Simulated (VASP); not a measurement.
# FeB2 (P6/mmm) in VASP: further runs

One crystal, FeB2, is run at these levels: r2SCAN; tasks: single point.

Program: VASP 6.6.1. These are calculated values, not measurements. Logs are shortened: lines on timing, memory, paths and dates and some standing lists are left out, and cuts for length are marked.

## 1. Starting point

The structure is hexagonal, space group P6/mmm (No. 191). Conventional cell: a = 3.045 Å, b = 3.045 Å, c = 3.035 Å, α = 90.00°, β = 90.00°, γ = 120.00°. Around Fe (site symmetry 6/mmm) lie 12 B at 2.32 Å. B (site symmetry -6m2) has 3 B at 1.76 Å as nearest neighbours.

## 2. Single point, r2SCAN, collinear spin, ferromagnetic start

Input file INCAR:

```
ADDGRID = False
ALGO = Normal
EDIFF = 1E-6
ENCUT = 460
ISIF = 2
ISMEAR = 0
ISPIN = 2
LASPH = True
LCHARG = False
LMAXMIX = 4
LMIXTAU = True
LORBIT = 11
LREAL = False
LWAVE = False
MAGMOM = 3 0 0
METAGGA = R2SCAN
NELM = 100
PREC = Normal
SIGMA = 0.05
```

Input file KPOINTS:

```
k-points
0
Gamma
  4 4 4
```

Input file POSCAR:

```
FeB2
1.0
    3.0450000000      0.0000000000      0.0000000000
   -1.5225000000      2.6370473545      0.0000000000
    0.0000000000      0.0000000000      3.0350000000
Fe B
1 2
Direct
    0.0000000000      0.0000000000      0.0000000000
    0.6666666667      0.3333333333      0.5000000000
    0.3333333333      0.6666666667      0.5000000000
```

Potentials or basis: VASP PAW PBE potentials, release 64 (Fe, B).

Started as:

```console
cat potpaw_PBE.64/Fe/POTCAR potpaw_PBE.64/B/POTCAR > POTCAR
mpirun -np 1 vasp_std > vasp.out
```

OUTCAR:

```text
EDIFF = 1E-6
   ENCUT = 460
   ISIF = 2
   ISMEAR = 0
   ISPIN = 2
   LASPH = True
   LORBIT = 11
   LREAL = False
   METAGGA = R2SCAN
   NELM = 100
   PREC = Normal

 Found     12 irreducible k-points:

 Following reciprocal coordinates:
            Coordinates               Weight
  0.000000  0.000000  0.000000      1.000000
  0.250000 -0.000000  0.000000      6.000000
  0.500000 -0.000000  0.000000      3.000000
  0.250000  0.250000  0.000000      6.000000
  0.000000  0.000000  0.250000      2.000000
  0.250000 -0.000000  0.250000     12.000000
   k-points           NKPTS =     12   k-points in BZ     NKDIM =     12   number of bands    NBANDS=     13
   number of dos      NEDOS =    301   number of ions     NIONS =      3
   total plane-waves  NPLWV =   4096
   dimension x,y,z NGX =    16 NGY =   16 NGZ =   16
   dimension x,y,z NGXF=    32 NGYF=   32 NGZF=   32
   ions per type =               1   2
   NGX,Y,Z   is equivalent  to a cutoff of   8.74,  8.74,  8.76 a.u.
   NGXF,Y,Z  is equivalent  to a cutoff of  17.47, 17.47, 17.53 a.u.
 SYSTEM =  unknown system
   PREC   = normal    normal or accurate (medium, high low for compatibility)
   ISTART =      0    job   : 0-new  1-cont  2-samecut
   ICHARG =      2    charge: 1-file 2-atom 10-const
   ISPIN  =      2    spin polarized calculation?
   LNONCOLLINEAR =      F non collinear calculations
   LSORBIT =      F    spin-orbit coupling
   LASPH  =      T    aspherical Exc in radial PAW
   ENCUT  =  460.0 eV  33.81 Ry    5.81 a.u.   5.33  5.33  5.31*2*pi/ulx,y,z
   NELM   =    100;   NELMIN=  2; NELMDL= -5     # of ELM steps
   EDIFF  = 0.1E-05   stopping-criterion for ELM
   LREAL  =      F    real-space projection
   EDIFFG = 0.1E-04   stopping-criterion for IOM
   NSW    =      0    number of steps for IOM
   IBRION =     -1    ionic relax: 0-MD 1-quasi-New 2-CG
   NFREE  =      0    steps in history (QN), initial steepest desc. (CG)
   ISIF   =      2    stress and relaxation
   ISYM   =      2    0-nonsym 1-usesym 2-fastsym
   POTIM  = 0.5000    time-step for ionic-motion
   TEBEG  =    0.0;   TEEND  =   0.0 temperature during run
   PSTRESS=    0.0 pullay stress
   NELECT =      14.0000    total number of electrons
   NUPDOWN=      -1.0000    fix difference up-down
   EMIN   =  10.00;   EMAX   =-10.00  energy-range for DOS
   EFERMI =   0.00;   METHOD = LEGACY
   ISMEAR =     0;   SIGMA  =   0.05  broadening in eV -4-tet -1-fermi 0-gaus
   EFERMI_NEDOS =   21; number of points for ismear=-14 and -15
   IALGO  =     38    algorithm
   IMIX   =      4    mixing-type and parameters
     AMIX     =   0.40;   BMIX     =  1.00
     AMIX_MAG =   1.60;   BMIX_MAG =  1.00
  volume/ion in A,a.u.               =       8.12        54.82
  Fermi-wavevector in a.u.,A,eV,Ry     =   1.360910  2.571748 25.199039  1.852077
  Thomas-Fermi vector in A             =   2.487532
   LORBIT       =     11    0 simple, 1 ext, 2 COOP (PROOUT), +10 PAW based schemes
   METAGGA = R2SCAN    functional components
   LHFCALC =     F    Hartree Fock is set to
   AEXX    =    0.0000 exact exchange contribution
   IVDW    =     0    specifies the selected vdW correction
   LEPSILON=     F    determine dielectric tensor
   LRPA    =     F    only Hartree local field effects (RPA)
 spin polarized calculation
[... 37 lines left out ...]
     10      12.4818      0.00000
     11      12.4818      0.00000
     12      14.4074      0.00000
     13      14.9110      0.00000
[... 66 lines left out ...]
  band No.  band energies     occupation
      1      -5.7314      1.00000
      2       0.9766      1.00000
      3       1.6817      1.00000
      4       2.5572      1.00000
      5       3.1325      1.00000
      6       4.0207      1.00000
      7       5.0367      1.00000
      8       6.6984      1.00000
      9       6.8559      1.00000
     10      13.2029      0.00000
     11      13.8946      0.00000
     12      17.3900      0.00000
     13      19.3941      0.00000

 [... further k-points ...]

 spin component 2

 k-point     1 :       0.0000    0.0000    0.0000
  band No.  band energies     occupation
      1      -7.7360      1.00000
      2       4.5417      1.00000
      3       4.5417      1.00000
      4       5.0686      1.00000
      5       5.6441      1.00000
      6       7.5413      0.99923
      7       7.5414      0.99923
      8      10.5254      0.00000
      9      10.5255      0.00000
     10      12.8172      0.00000
     11      12.8172      0.00000
     12      14.5058      0.00000
     13      16.0396      0.00000
[... 66 lines left out ...]
  band No.  band energies     occupation
      1      -5.7407      1.00000
      2       1.7590      1.00000
      3       2.1548      1.00000
      4       3.9874      1.00000
      5       5.8217      1.00000
      6       7.2882      1.00000
      7       8.4800      0.00000
      8       9.3920      0.00000
      9       9.4252      0.00000
     10      13.4813      0.00000
     11      14.6009      0.00000
     12      18.0232      0.00000
     13      19.6794      0.00000

 [... further k-points ...]

------------------------ aborting loop because EDIFF is reached ----------------------------------------

  FORCE on cell =-STRESS in cart. coord.  units (eV):
  Direction    XX          YY          ZZ          XY          YZ          ZX
  --------------------------------------------------------------------------------------
  -------------------------------------------------------------------------------------
  Total       -1.6289777     -1.6289777     -0.3979590      0.0000000     -0.0000000      0.0000000
  in kB     -107.0931797   -107.0931797    -26.1628454      0.0000000     -0.0000000      0.0000000
  external PRESSURE =     -80.1164016 kB  Pullay stress =       0.0000000 kB

 VOLUME and BASIS-vectors are now :
 -----------------------------------------------------------------------------
  energy-cutoff  :      460.00
  volume of cell :       24.37
      direct lattice vectors                 reciprocal lattice vectors
     3.045000000  0.000000000  0.000000000     0.328407225  0.189606000  0.000000000
    -1.522500000  2.637047354  0.000000000     0.000000000  0.379211999  0.000000000
     0.000000000  0.000000000  3.035000000     0.000000000  0.000000000  0.329489292

 POSITION                                       TOTAL-FORCE (eV/Angst)
 -----------------------------------------------------------------------------------
      0.00000      0.00000      0.00000         0.000000      0.000000      0.000000
      1.52250      0.87902      1.51750        -0.000000      0.000000     -0.000000
     -0.00000      1.75803      1.51750         0.000000      0.000000      0.000000
 -----------------------------------------------------------------------------------
    total drift:                               -0.000000     -0.000000     -0.000000

  FREE ENERGIE OF THE ION-ELECTRON SYSTEM (eV)
  ---------------------------------------------------
  free  energy   TOTEN  =       -29.0227928149 eV

  energy  without entropy=      -29.0215782963  energy(sigma->0) =      -29.02218556

 total charge

# of ion       s       p       d       tot
------------------------------------------
    1        0.347   0.527   6.308   7.182
    2        0.686   1.269   0.000   1.955
    3        0.686   1.269   0.000   1.955
--------------------------------------------------
tot          1.720   3.064   6.308  11.092

 magnetization (x)

# of ion       s       p       d       tot
------------------------------------------
    1        0.020   0.002   2.683   2.704
    2        0.027   0.058   0.000   0.085
    3        0.027   0.058   0.000   0.085
--------------------------------------------------
tot          0.073   0.118   2.683   2.874
```

OSZICAR:

```text
N       E                     dE             d eps       ncg     rms          rms(c)
DAV:   1     0.409612322368E+02    0.40961E+02   -0.63599E+03   648   0.108E+03
DAV:   2    -0.325624996941E+02   -0.73524E+02   -0.64679E+02   684   0.220E+02
DAV:   3    -0.356774895257E+02   -0.31150E+01   -0.30151E+01   764   0.519E+01
DAV:   4    -0.357226052793E+02   -0.45116E-01   -0.45031E-01   722   0.573E+00
DAV:   5    -0.357232822941E+02   -0.67701E-03   -0.67695E-03   807   0.720E-01    0.207E+01
DAV:   6    -0.357985438071E+02   -0.75262E-01   -0.70193E+01   714   0.149E+02    0.366E+01
DAV:   7    -0.288828010266E+02    0.69157E+01   -0.40168E+01   718   0.112E+02    0.811E+00
DAV:   8    -0.290484809064E+02   -0.16568E+00   -0.10927E+00   728   0.111E+01    0.326E+00
DAV:   9    -0.290141642101E+02    0.34317E-01   -0.16009E-01   749   0.548E+00    0.132E+00
DAV:  10    -0.290224360340E+02   -0.82718E-02   -0.50827E-02   903   0.325E+00    0.620E-01
DAV:  11    -0.290220277894E+02    0.40824E-03   -0.71257E-03   756   0.149E+00    0.195E-01
DAV:  12    -0.290227072580E+02   -0.67947E-03   -0.11979E-03   711   0.407E-01    0.910E-02
DAV:  13    -0.290227769457E+02   -0.69688E-04   -0.13746E-04   710   0.124E-01    0.378E-02
DAV:  14    -0.290227920419E+02   -0.15096E-04   -0.21724E-05   798   0.644E-02    0.141E-02
DAV:  15    -0.290227928149E+02   -0.77304E-06   -0.37279E-06   726   0.271E-02
   1 F= -.29022793E+02 E0= -.29022186E+02  d E =-.121452E-02  mag=     2.8125
```

stdout:

```text
POSCAR found type information on POSCAR FeB
 POSCAR found :  2 types and       3 ions
 scaLAPACK will be used
 -----------------------------------------------------------------------------
|                                                                             |
|                                                                             |
|     You enforced a specific xc type in the INCAR file but a different       |
|     I HOPE YOU KNOW WHAT YOU ARE DOING!                                     |
|                                                                             |
 -----------------------------------------------------------------------------

 LDA part: xc-table for (None), standard interpolation
 POSCAR, INCAR and KPOINTS ok, starting setup
 FFT: planning ... GRIDC
 FFT: planning ... GRID_SOFT
 FFT: planning ... GRID
 WAVECAR not read
 entering main loop
```

It took 21 s on 1 thread of Intel Xeon Platinum 8559C (Emerald Rapids), shared host; peak memory 0.12 GiB.

The run converged, but some of its settings lie outside the range that counts as converged, so its numbers aren't taken as properties of the crystal.

Results:

- Free energy: -29.0228 eV
- Pressure: -8.0 GPa
- Band gap on the k mesh: none (metal or under the smearing width)
- Net moment: 2.81 μB per cell
- Site moments: Fe +2.70; B +0.09 μB
- Valence electrons inside the program's atomic spheres: Fe 7.18; B 1.96

Caveat: the k mesh is coarse (spacing up to 0.60 Å⁻¹), so the values aren't converged; the PAW data sets were made with another functional, which shifts forces and pressure a little; a cell with one magnetic atom can't hold antiferromagnetic order, which such compounds often take.

## 3. Single point, r2SCAN, collinear spin, ferromagnetic start

INCAR: that of step 2 with these lines changed.

```diff
@@ -12,3 +12,3 @@
 LORBIT = 11
-LREAL = False
+LREAL = Auto
 LWAVE = False
@@ -17,3 +17,3 @@
 NELM = 100
-PREC = Normal
+PREC = Accurate
 SIGMA = 0.05
```

KPOINTS is that of step 2.

POSCAR is that of step 2.

Potentials or basis: VASP PAW PBE potentials, release 64 (Fe, B).

Started as:

```console
cat potpaw_PBE.64/Fe/POTCAR potpaw_PBE.64/B/POTCAR > POTCAR
mpirun -np 1 vasp_std > vasp.out
```

OUTCAR:

```text
EDIFF = 1E-6
   ENCUT = 460
   ISIF = 2
   ISMEAR = 0
   ISPIN = 2
   LASPH = True
   LORBIT = 11
   LREAL = Auto
   METAGGA = R2SCAN
   NELM = 100
   PREC = Accurate

 Found     12 irreducible k-points:

 Following reciprocal coordinates:
            Coordinates               Weight
  0.000000  0.000000  0.000000      1.000000
  0.250000 -0.000000  0.000000      6.000000
  0.500000 -0.000000  0.000000      3.000000
  0.250000  0.250000  0.000000      6.000000
  0.000000  0.000000  0.250000      2.000000
  0.250000 -0.000000  0.250000     12.000000
[... 287 lines left out ...]
  energy-cutoff  :      460.00
  volume of cell :       24.37
      direct lattice vectors                 reciprocal lattice vectors
     3.045000000  0.000000000  0.000000000     0.328407225  0.189606000  0.000000000
    -1.522500000  2.637047354  0.000000000     0.000000000  0.379211999  0.000000000
     0.000000000  0.000000000  3.035000000     0.000000000  0.000000000  0.329489292

 POSITION                                       TOTAL-FORCE (eV/Angst)
 -----------------------------------------------------------------------------------
      0.00000      0.00000      0.00000        -0.000000      0.000000      0.000000
      1.52250      0.87902      1.51750        -0.000000      0.000000      0.000000
     -0.00000      1.75803      1.51750         0.000000      0.000000      0.000000
 -----------------------------------------------------------------------------------
    total drift:                               -0.000000      0.000000      0.000000

  FREE ENERGIE OF THE ION-ELECTRON SYSTEM (eV)
  ---------------------------------------------------
  free  energy   TOTEN  =       -29.0233656484 eV

  energy  without entropy=      -29.0221510688  energy(sigma->0) =      -29.02275836

 total charge

# of ion       s       p       d       tot
------------------------------------------
    1        0.347   0.527   6.307   7.182
    2        0.686   1.269   0.000   1.955
    3        0.686   1.269   0.000   1.955
--------------------------------------------------
tot          1.720   3.064   6.307  11.091

 magnetization (x)

# of ion       s       p       d       tot
------------------------------------------
    1        0.020   0.002   2.683   2.704
    2        0.027   0.058   0.000   0.085
    3        0.027   0.058   0.000   0.085
--------------------------------------------------
tot          0.073   0.118   2.683   2.874
```

OSZICAR:

```text
N       E                     dE             d eps       ncg     rms          rms(c)
DAV:   1     0.409611101546E+02    0.40961E+02   -0.63600E+03   648   0.108E+03
DAV:   2    -0.325628431058E+02   -0.73524E+02   -0.64677E+02   684   0.220E+02
DAV:   3    -0.356776654471E+02   -0.31148E+01   -0.30150E+01   764   0.519E+01
DAV:   4    -0.357227777174E+02   -0.45112E-01   -0.45028E-01   722   0.573E+00
DAV:   5    -0.357234546045E+02   -0.67689E-03   -0.67682E-03   807   0.720E-01    0.206E+01
DAV:   6    -0.357958051456E+02   -0.72351E-01   -0.70164E+01   714   0.149E+02    0.366E+01
DAV:   7    -0.288833393683E+02    0.69125E+01   -0.40150E+01   718   0.112E+02    0.811E+00
DAV:   8    -0.290487582807E+02   -0.16542E+00   -0.10932E+00   728   0.111E+01    0.326E+00
DAV:   9    -0.290147453004E+02    0.34013E-01   -0.16055E-01   744   0.548E+00    0.131E+00
DAV:  10    -0.290229829820E+02   -0.82377E-02   -0.50431E-02   895   0.323E+00    0.616E-01
DAV:  11    -0.290226056101E+02    0.37737E-03   -0.70366E-03   748   0.147E+00    0.195E-01
DAV:  12    -0.290232800231E+02   -0.67441E-03   -0.11893E-03   711   0.407E-01    0.907E-02
DAV:  13    -0.290233494843E+02   -0.69461E-04   -0.13814E-04   710   0.125E-01    0.376E-02
DAV:  14    -0.290233648129E+02   -0.15329E-04   -0.21536E-05   798   0.645E-02    0.139E-02
DAV:  15    -0.290233656484E+02   -0.83552E-06   -0.37330E-06   731   0.272E-02
   1 F= -.29023366E+02 E0= -.29022758E+02  d E =-.121458E-02  mag=     2.8125
```

stdout:

```text
POSCAR found type information on POSCAR FeB
 POSCAR found :  2 types and       3 ions
 scaLAPACK will be used
 -----------------------------------------------------------------------------
|                                                                             |
|                                                                             |
|     You have a (more or less) 'small supercell' and for smaller cells       |
|     it is recommended to use the reciprocal-space projection scheme!        |
|     The real-space optimization is not efficient for small cells and it     |
|     is also less accurate ...                                               |
|     Therefore, set LREAL=.FALSE. in the INCAR file.                         |
|                                                                             |
 -----------------------------------------------------------------------------

 -----------------------------------------------------------------------------
|                                                                             |
|                                                                             |
|     You enforced a specific xc type in the INCAR file but a different       |
|     I HOPE YOU KNOW WHAT YOU ARE DOING!                                     |
|                                                                             |
 -----------------------------------------------------------------------------

 LDA part: xc-table for (None), standard interpolation
 POSCAR, INCAR and KPOINTS ok, starting setup
 FFT: planning ... GRIDC
 FFT: planning ... GRID_SOFT
 FFT: planning ... GRID
 WAVECAR not read
 entering main loop
```

Wall time 38 s (1 thread of Intel Xeon Platinum 8559C (Emerald Rapids), shared host); peak memory 0.15 GiB.

These settings aren't checked as converged: the numbers below hold their error.

Results:

| Quantity | Value |
| --- | --- |
| Free energy | -29.0234 eV |
| Pressure | -8.0 GPa |
| Band gap on the k mesh | none (metal or under the smearing width) |
| Net moment | 2.81 μB per cell |
| Site moments | Fe +2.70; B +0.09 μB |
| Valence electrons inside the program's atomic spheres | Fe 7.18; B 1.96 |

Caveat: the k mesh is coarse (spacing up to 0.60 Å⁻¹), so the values aren't converged; the PAW data sets were made with another functional, which shifts forces and pressure a little; a cell with one magnetic atom can't hold antiferromagnetic order, which such compounds often take.
